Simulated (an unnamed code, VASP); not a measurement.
# GeSe: VASP beside the unnamed code, part 2 of 2

Aim: how closely do two programs agree when they are given the same cell, functional and k mesh? Of the first pair: The cell is taken from a series of runs on this material, whose earlier steps may have relaxed, scaled, displaced or heated it; both programs get it as it stands.

VASP 6.6.1 and the unnamed code.

So far: The starting structure; the unnamed code: relaxation of cell and atoms, PBE, pair 1.

**3. VASP: relaxation of cell and atoms, PBE, pair 1**

Level of this step: PBE; plane waves and PAW (Ge_d, Se) (VASP).

The same cell, functional, mesh and smearing now go to VASP, with its own data sets.

Lines of VASP's logs that name or quote its potential files are left out.

INCAR reads:

```
SYSTEM = GeSe
PREC = Accurate
ENCUT = 500
EDIFF = 1E-07
NELM = 120
ISMEAR = 0
SIGMA = 0.02
LREAL = .FALSE.
ALGO = Normal
GGA = PE
NBANDS = 49
LORBIT = 11
LWAVE = .FALSE.
LCHARG = .FALSE.
ISIF = 3
IBRION = 2
NSW = 80
EDIFFG = -0.005
LASPH = .TRUE.
GGA_COMPAT = .FALSE.
NELMIN = 4
EFERMI = MIDGAP
KPAR = 2
```

POSCAR reads:

```
GeSe
1.0
   11.2006120000      0.0000000000      0.0000000000
    0.0000000000      3.8861050000      0.0000000000
    0.0000000000      0.0000000000      4.5146860000
Ge Se
4 4
Direct
    0.1270410938      0.7500000643      0.8797719266
    0.6270410938      0.7500000643      0.6202282949
    0.3729589062      0.2499999357      0.3797719266
    0.8729588169      0.2499999357      0.1202282949
    0.8528251849      0.7500000643      0.5016275772
    0.3528251849      0.7500000643      0.9983724228
    0.6471748151      0.2499999357      0.0016275772
    0.1471748151      0.2499999357      0.4983724228
```

KPOINTS reads:

```
Automatic mesh
0
Gamma
4 6 6
0 0 0
```

Potentials, in the order of the species: Ge_d and Se (PBE family, release 64).

The run is started by

```sh
mpirun -np 2 vasp_std
```

Numbers of over 12 decimals in the logs are rounded to 6 here.

Output:

```text
[banner, memory and clock lines left out]
running    2 mpi-ranks, on    1 nodes
 distrk:  each k-point on    1 cores,    2 groups
 distr:  one band on    1 cores,    1 groups

 POSCAR found type information on POSCAR GeSe
 POSCAR found :  2 types and       8 ions
 LDA part: xc-table for (Slater+PW92), standard interpolation
 POSCAR, INCAR and KPOINTS ok, starting setup
 FFT: planning ... GRIDC
 FFT: planning ... GRID_SOFT
 FFT: planning ... GRID
 WAVECAR not read
 entering main loop
       N       E                     dE             d eps       ncg     rms          rms(c)
DAV:   1     0.903008001906E+03    0.90301E+03   -0.35863E+04  5983   0.330E+03
DAV:   2     0.144047595945E+03   -0.75896E+03   -0.72840E+03  4712   0.946E+02
DAV:   3    -0.202173186542E+02   -0.16426E+03   -0.15648E+03  5413   0.223E+02
DAV:   4    -0.338633038274E+02   -0.13646E+02   -0.13444E+02  5678   0.709E+01
DAV:   5    -0.342650798871E+02   -0.40178E+00   -0.40047E+00  5471   0.127E+01    0.652E+00
DAV:   6    -0.338912533819E+02    0.37383E+00   -0.75072E-01  6525   0.466E+00    0.404E+00
DAV:   7    -0.338843543706E+02    0.68990E-02   -0.29531E-01  5983   0.193E+00    0.118E+00
DAV:   8    -0.338825034283E+02    0.18509E-02   -0.29620E-02  6351   0.131E+00    0.222E-01
DAV:   9    -0.338829315561E+02   -0.42813E-03   -0.43919E-03  5730   0.510E-01    0.834E-02
DAV:  10    -0.338830097772E+02   -0.78221E-04   -0.42458E-04  5354   0.101E-01    0.336E-02
DAV:  11    -0.338830469671E+02   -0.37190E-04   -0.67430E-05  6066   0.575E-02    0.133E-02
DAV:  12    -0.338830425125E+02    0.44545E-05   -0.13367E-05  5760   0.187E-02    0.331E-03
DAV:  13    -0.338830430912E+02   -0.57866E-06   -0.25019E-06  4878   0.753E-03    0.126E-03
DAV:  14    -0.338830430308E+02    0.60403E-07   -0.13926E-07  3536   0.307E-03
   1 F= -.33883043E+02 E0= -.33883043E+02  d E =-.338830E+02
[...]
2 F= -.33883125E+02 E0= -.33883125E+02  d E =-.824298E-04
[...]
3 F= -.33883129E+02 E0= -.33883129E+02  d E =-.857537E-04
[...]
4 F= -.33883129E+02 E0= -.33883129E+02  d E =-.857771E-04
 curvature:  -0.26 expect dE=-0.978E-05 dE for cont linesearch -0.815E-08
 trial: gam= 0.19015 g(F)=  0.115E-04 g(S)=  0.259E-04 ort =-0.256E-05 (trialstep = 0.968E+00)
 search vector abs. value=  0.441E-04
 bond charge predicted
       N       E                     dE             d eps       ncg     rms          rms(c)
DAV:   1    -0.338832737954E+02   -0.14492E-03   -0.56575E-03  7043   0.547E-01    0.639E-02
DAV:   2    -0.338831911319E+02    0.82664E-04   -0.22677E-04  6153   0.157E-01    0.339E-02
DAV:   3    -0.338831597599E+02    0.31372E-04   -0.73369E-05  6113   0.798E-02    0.776E-03
DAV:   4    -0.338831593086E+02    0.45137E-06   -0.91736E-06  5286   0.295E-02    0.440E-03
DAV:   5    -0.338831593772E+02   -0.68614E-07   -0.78906E-07  5223   0.731E-03
   5 F= -.33883159E+02 E0= -.33883159E+02  d E =-.305692E-04
 trial-energy change:   -0.000031  1 .order   -0.000028   -0.000036   -0.000019
 step:   1.4078(harm=  2.1074)  dis= 0.00045  next Energy=   -33.883164 (dE=-0.353E-04)
 reached required accuracy - stopping structural energy minimisation
```

From OUTCAR (step 3):

```text
ion  position               nearest neighbor table
   1  0.127  0.750  0.880-   6 2.58   8 2.61   8 2.61
   2  0.627  0.750  0.620-   5 2.58   7 2.61   7 2.61
   3  0.373  0.250  0.380-   8 2.58   6 2.61   6 2.61
   4  0.873  0.250  0.120-   7 2.58   5 2.61   5 2.61
   5  0.853  0.750  0.502-   2 2.58   4 2.61   4 2.61
   6  0.353  0.750  0.998-   1 2.58   3 2.61   3 2.61
   7  0.647  0.250  0.002-   4 2.58   2 2.61   2 2.61
   8  0.147  0.250  0.498-   3 2.58   1 2.61   1 2.61

  LATTYP: Found a simple orthorhombic cell.
 ALAT       =     3.8861050000
 B/A-ratio  =     1.1617509048
 C/A-ratio  =     2.8822206297

 Subroutine GETGRP returns: Found  8 space group operations
 (whereof  2 operations were pure point group operations)

The static configuration has the point symmetry S_2 .
 The point group associated with its full space group is D_2h.

 Found     48 irreducible k-points:

   k-points           NKPTS =     48   k-points in BZ     NKDIM =     48   number of bands    NBANDS=     49

   dimension x,y,z NGX =    84 NGY =   28 NGZ =   36
   dimension x,y,z NGXF=   168 NGYF=   56 NGZF=   72

   ENCUT  =  500.0 eV  36.75 Ry    6.06 a.u.  20.42  7.09  8.23*2*pi/ulx,y,z

   NELECT =      80.0000    total number of electrons

 k-points in reciprocal lattice and weights: Automatic mesh
   0.00000000  0.00000000  0.00000000       0.007
   0.25000000  0.00000000  0.00000000       0.014
   0.50000000  0.00000000  0.00000000       0.007
   0.00000000  0.16666667  0.00000000       0.014
   0.25000000  0.16666667  0.00000000       0.028
   0.50000000  0.16666667  0.00000000       0.014
   0.00000000  0.33333333  0.00000000       0.014
   0.25000000  0.33333333  0.00000000       0.028
   0.50000000  0.33333333  0.00000000       0.014
[...]
0.25000000  0.50000000  0.50000000       0.014
   0.50000000  0.50000000  0.50000000       0.007

 average (electrostatic) potential at core
       1 -75.5039       2 -75.5039       3 -75.5039       4 -75.5039       5 -54.5155
       6 -54.5155       7 -54.5155       8 -54.5155

 E-fermi :   4.1034

 k-point     1 :       0.0000    0.0000    0.0000
  band No.  band energies     occupation
    ...
     36       1.9243      2.00000
     37       2.3412      2.00000
     38       2.6645      2.00000
     39       2.9536      2.00000
     40       3.5571      2.00000
     41       4.5278      0.00000
     42       6.3236      0.00000
     43       6.3387      0.00000
     44       6.3510      0.00000
     45       6.7041      0.00000
    ...

 k-point     2 :       0.2500    0.0000    0.0000
  band No.  band energies     occupation
    ...
     36       1.9035      2.00000
     37       2.2390      2.00000
     38       2.2751      2.00000
     39       3.0715      2.00000
     40       3.4964      2.00000
     41       5.1170      0.00000
     42       6.1566      0.00000
     43       6.2217      0.00000
     44       6.4179      0.00000
     45       6.8255      0.00000
    ...

 k-point     3 :       0.5000    0.0000    0.0000
  band No.  band energies     occupation
    ...
     36       1.8286      2.00000
     37       2.1038      2.00000
     38       2.1038      2.00000
     39       3.3074      2.00000
     40       3.3074      2.00000
     41       5.9826      0.00000
     42       5.9826      0.00000
     43       6.1260      0.00000
     44       6.1260      0.00000
     45       7.0021      0.00000
    ...

  Total       -0.0090237      0.0162557     -0.0203738      0.0000000     -0.0000000      0.0000000
  in kB       -0.0735274      0.1324550     -0.1660097      0.0000000     -0.0000000      0.0000000
  external PRESSURE =      -0.0356940 kB  Pullay stress =       0.0000000 kB

  energy-cutoff  :      500.00
  volume of cell :      196.63
      direct lattice vectors                 reciprocal lattice vectors
    11.205034165  0.000000000  0.000000000     0.089245600  0.000000000  0.000000000
     0.000000000  3.887157672  0.000000000     0.000000000  0.257257380 -0.000000000
     0.000000000  0.000000000  4.514430385     0.000000000  0.000000000  0.221511888

 POSITION                                       TOTAL-FORCE (eV/Angst)
 -----------------------------------------------------------------------------------
      1.42262      2.91537      3.97244        -0.002182      0.000000      0.003228
      7.02514      2.91537      2.79921        -0.002182     -0.000000     -0.003228
      4.17989      0.97179      1.71522         0.002182      0.000000      0.003228
      9.78241      0.97179      0.54199         0.002182     -0.000000     -0.003228
      9.55671      2.91537      2.26534         0.002784      0.000000      0.003928
      3.95419      2.91537      4.50631         0.002784      0.000000     -0.003928
      7.25084      0.97179      0.00812        -0.002784      0.000000      0.003928
      1.64832      0.97179      2.24909        -0.002784     -0.000000     -0.003928
 -----------------------------------------------------------------------------------
    total drift:                                0.000238      0.000922      0.000126

  FREE ENERGIE OF THE ION-ELECTRON SYSTEM (eV)
  ---------------------------------------------------
  free  energy   TOTEN  =       -33.8831593772 eV

  energy  without entropy=      -33.8831593772  energy(sigma->0) =      -33.88315938

 reached required accuracy - stopping structural energy minimisation

 total charge
# of ion       s       p       d       tot
------------------------------------------
    1        1.315   0.785  10.017  12.118
    2        1.315   0.785  10.017  12.118
    3        1.315   0.785  10.017  12.118
    4        1.315   0.785  10.017  12.118
    5        1.474   2.304   0.031   3.809
    6        1.474   2.304   0.031   3.809
    7        1.474   2.304   0.031   3.809
    8        1.474   2.304   0.031   3.809
--------------------------------------------------
tot         11.157  12.356  40.192  63.706

[... 3 further parts left out ...]
```

CONTCAR:

```
GeSe
   1.00000000000000
    11.2050341651780112    0.0000000000000000    0.0000000000000000
     0.0000000000000000    3.8871576715283545    0.0000000000000000
     0.0000000000000000    0.0000000000000000    4.5144303852398568
  Ge              Se
     4     4
Direct
     0.1269629736053380    0.7500000642999964    0.8799419204923197
     0.6269629736053379    0.7500000642999964    0.6200583010076827
     0.3730370263946620    0.2499999357000036    0.3799419204923195
     0.8730369370946671    0.2499999357000036    0.1200583010076828
     0.8528944250244989    0.7500000642999964    0.5017987370715342
     0.3528944250244989    0.7500000642999964    0.9982012629284658
     0.6471055749755011    0.2499999357000036    0.0017987370715341
     0.1471055749755011    0.2499999357000036    0.4982012629284658
```

**4. Comparison**

Known differences besides the potentials themselves: the data sets hold 120 valence electrons in the unnamed code (on its default PAW (the set named soft_2) files) and 80 in VASP; the cutoff is 420 eV in the unnamed code and 500 eV in VASP; the unnamed code adds a Pulay correction to the stress that steers its cell, VASP none. Total energies have different zeros and are not compared.

Both answers:

```
                                         quantity  unnamed   VASP  difference
                                      volume (Å³)  196.51  196.63     -0.06 %
edge a after relaxation, in the typed setting (Å)  11.201  11.205     -0.04 %
edge b after relaxation, in the typed setting (Å)   3.886   3.887     -0.03 %
edge c after relaxation, in the typed setting (Å)   4.515   4.514     +0.01 %
```

**5. The unnamed code: relaxation of cell and atoms, PBE, pair 2**

The relaxed volume is the usual yardstick between codes: in a stiff, nearly cubic crystal its relative difference is about their pressure difference at one cell divided by the bulk modulus. Its start cell is another than that of the pair before, and may be another structure of the material.

The two relaxations start from unlike cells of this crystal, so only their ends are compared.

input.yaml reads:

```yaml
crystal:
  lattice:
    - [10.79, 0.0, 0.0]
    - [0.0, 3.82, 0.0]
    - [0.0, 0.0, 4.38]
  atoms:
    - { symbol: Ge, position: [0.121, 0.75, 0.894] }
    - { symbol: Ge, position: [0.621, 0.75, 0.606] }
    - { symbol: Ge, position: [0.379, 0.25, 0.394] }
    - { symbol: Ge, position: [0.879, 0.25, 0.106] }
    - { symbol: Se, position: [0.852, 0.75, 0.497] }
    - { symbol: Se, position: [0.352, 0.75, 0.003] }
    - { symbol: Se, position: [0.648, 0.25, 0.997] }
    - { symbol: Se, position: [0.148, 0.25, 0.503] }
kpoints:
  mp_grid: { grid: [4, 6, 6] }
hamiltonian:
  xc: pbe
scf:
  occupations: { method: gaussian, width: 0.02 }
output:
  forces: true
  stress: true
  eigenvalues: true
relax:
  adjacent_minimum: "off"
  f_tol: 0.005
  max_steps: 80
  cell: { stress_tol: 0.05 }
```

The run is started by

```sh
dft run input.yaml --threads 16 --pin off --max-ram 61440MiB --backend cuda --events-out ev --progress --plain --runs-dir out
```

Output:

```text
[...]
GPU FFT provider: cuFFT
GPU libraries: cuBLAS 13.8.1, cuFFT 12.4.0, cuSOLVER 12.3.2
[...]
Crystal: 8 atoms, lattice volume = 180.534 Å³
Basis set: ecut = 420 eV, 3547 PW (Γ), exchange–correlation on 150×54×60 points (8 copies of the dense FFT grid, shifted against one another)
[...]
- [0, 0, 4.514686]
  atoms:
    - { symbol: Ge, position: [0.127041, 0.75, 0.879772] }
    - { symbol: Ge, position: [0.627041, 0.75, 0.620228] }
    - { symbol: Ge, position: [0.372959, 0.25, 0.379772] }
    - { symbol: Ge, position: [0.872959, 0.25, 0.120228] }
    - { symbol: Se, position: [0.852825, 0.75, 0.501628] }
    - { symbol: Se, position: [0.352825, 0.75, -0.00162757] }
    - { symbol: Se, position: [0.647175, 0.25, 1.001628] }
    - { symbol: Se, position: [0.147175, 0.25, 0.498372] }
[key lines of the parts left out:]
SCF converged after 8 iterations
Free energy (F): -39058.072915 eV
Fermi energy:    8.108355 eV
P = ⅓ Tr σ = 0.0133 GPa (0.133 kbar)
```

Elapsed: 6.8 s, on 1 × NVIDIA GB200 with 16 threads of Arm Neoverse V2, shared host; peak memory 1.2 GiB.

**6. VASP: relaxation of cell and atoms, PBE, pair 2**

Its own start cell and the same functional, mesh and smearing now go to VASP, with its own data sets.

INCAR is that of step 3.

POSCAR reads:

```
GeSe
1.0
   11.1879978230      0.0000000000      0.0000000000
    0.0000000000      3.8932711354      0.0000000000
    0.0000000000      0.0000000000      4.4869651300
Ge Se
4 4
Direct
    0.1268477888      0.7500000000      0.8843828991
    0.6268477888      0.7500000000      0.6156171009
    0.3731522112      0.2500000000      0.3843828991
    0.8731522112      0.2500000000      0.1156171009
    0.8531626189      0.7500000000      0.4997282998
    0.3531626189      0.7500000000      0.0002717002
    0.6468373811      0.2500000000      0.9997282998
    0.1468373811      0.2500000000      0.5002717002
```

KPOINTS is that of step 3.

The run is started by

```sh
mpirun -np 2 vasp_std
```

Output:

```text
[... set-up lines as in an earlier step ...]
 entering main loop
       N       E                     dE             d eps       ncg     rms          rms(c)
DAV:   1     0.889761047309E+03    0.88976E+03   -0.35850E+04  6004   0.331E+03
DAV:   2     0.140184673571E+03   -0.74958E+03   -0.71930E+03  4704   0.920E+02
DAV:   3    -0.209637562326E+02   -0.16115E+03   -0.15408E+03  5468   0.221E+02
DAV:   4    -0.338507498335E+02   -0.12887E+02   -0.12671E+02  5628   0.688E+01
[...]
DAV:  12    -0.338825800333E+02    0.43017E-05   -0.12607E-05  5759   0.184E-02    0.329E-03
DAV:  13    -0.338825805666E+02   -0.53325E-06   -0.24282E-06  4910   0.730E-03    0.125E-03
DAV:  14    -0.338825805100E+02    0.56611E-07   -0.14728E-07  3595   0.310E-03
   1 F= -.33882581E+02 E0= -.33882581E+02  d E =-.338826E+02
[... from here on, the cycles between the ionic steps are left out ...]
   2 F= -.33882624E+02 E0= -.33882624E+02  d E =-.435810E-04
   3 F= -.33882620E+02 E0= -.33882620E+02  d E =-.397653E-04
   4 F= -.33882623E+02 E0= -.33882623E+02  d E =-.425710E-04
   5 F= -.33882624E+02 E0= -.33882624E+02  d E =-.431247E-04
   6 F= -.33882651E+02 E0= -.33882651E+02  d E =-.268810E-04
   7 F= -.33882698E+02 E0= -.33882698E+02  d E =-.741004E-04
   8 F= -.33882644E+02 E0= -.33882644E+02  d E =-.202978E-04
   9 F= -.33882703E+02 E0= -.33882703E+02  d E =-.790065E-04
  10 F= -.33882732E+02 E0= -.33882732E+02  d E =-.297996E-04
  11 F= -.33882732E+02 E0= -.33882732E+02  d E =-.295109E-04
  12 F= -.33882732E+02 E0= -.33882732E+02  d E =-.297606E-04
  13 F= -.33882761E+02 E0= -.33882761E+02  d E =-.282700E-04
 trial-energy change:   -0.000028  1 .order   -0.000023   -0.000035   -0.000012
 step:   1.5484(harm=  1.9712)  dis= 0.00065  next Energy=   -33.882762 (dE=-0.296E-04)
 reached required accuracy - stopping structural energy minimisation
```

OUTCAR, selected parts (step 6):

```text
  Total       -0.0082848     -0.0109655     -0.0035147      0.0000000      0.0000000      0.0000000
  in kB       -0.0677184     -0.0896301     -0.0287282      0.0000000      0.0000000      0.0000000
  external PRESSURE =      -0.0620256 kB  Pullay stress =       0.0000000 kB

 POSITION                                       TOTAL-FORCE (eV/Angst)
 -----------------------------------------------------------------------------------
      1.42223      2.91947      3.97319        -0.001558     -0.000000     -0.000495
      7.02006      2.91947      2.77338        -0.001558      0.000000      0.000495
      4.17561      0.97316      1.72433         0.001558     -0.000000     -0.000495
      9.77344      0.97316      0.52452         0.001558      0.000000      0.000495
      9.55172      2.91947      2.24785        -0.000807      0.000000      0.004758
      3.95388      2.91947      0.00101        -0.000807     -0.000000     -0.004758
      7.24179      0.97316      4.49670         0.000807      0.000000      0.004758
      1.64395      0.97316      2.24987         0.000807     -0.000000     -0.004758
 -----------------------------------------------------------------------------------
    total drift:                               -0.000000      0.000000     -0.000000

  FREE ENERGIE OF THE ION-ELECTRON SYSTEM (eV)
  ---------------------------------------------------
  free  energy   TOTEN  =       -33.8827606718 eV

  energy  without entropy=      -33.8827606718  energy(sigma->0) =      -33.88276067

[... 2 parts as in an earlier step ...]

[... 2 further parts left out ...]
[key lines of the parts left out:]
E-fermi :   4.1236
```

**7. Side by side**

What differs besides the data sets and the points named for the pairs above, as far as they apply: the data sets hold 120 valence electrons in the unnamed code (on its default PAW (the set named soft_2) files) and 80 in VASP. Total energies have different zeros and are not compared.

The two programs side by side:

```csv
quantity,unnamed code,VASP,difference
volume (Å³),196.51,196.01,+0.25 %
"edge a after relaxation, in the typed setting (Å)",11.201,11.196,+0.04 %
"edge b after relaxation, in the typed setting (Å)",3.886,3.893,-0.17 %
"edge c after relaxation, in the typed setting (Å)",4.515,4.498,+0.38 %
```

**8. What came out**

```json
{"difference in volume (relaxation of cell and atoms, PBE, pair 1)": "-0.061 %", "difference in edge c after relaxation, in the typed setting (relaxation of cell and atoms, PBE, pair 2)": "0.38 %"}
```

What this shows: The difference in edge c after relaxation, in the typed setting is 0.38 % (relaxation of cell and atoms, PBE, pair 2), within the 1.2 % picked in this series as the mark of a large difference, as far as the stopping tolerances let one tell. The data sets hold unlike numbers of valence electrons (120 in the unnamed code and 80 in VASP), so part of the differences may come from the potentials. How closely two codes agree says nothing of how well the functional describes the real material.

[Lines on the potential files, build, host, timing and source positions are cut from VASP's logs without a mark.]

[Logs are printed without paths, hosts, clocks, repeated set-up lines and the standing remarks that a program may print on its own settings, such as how far it seeks lower states.]

[Hosts, paths, dates, database ids (printed as entryN), source tags and the programs' standing remarks are cut or masked in the printed files.]

[VASP runs that did not converge can be left out without a line of their own.]
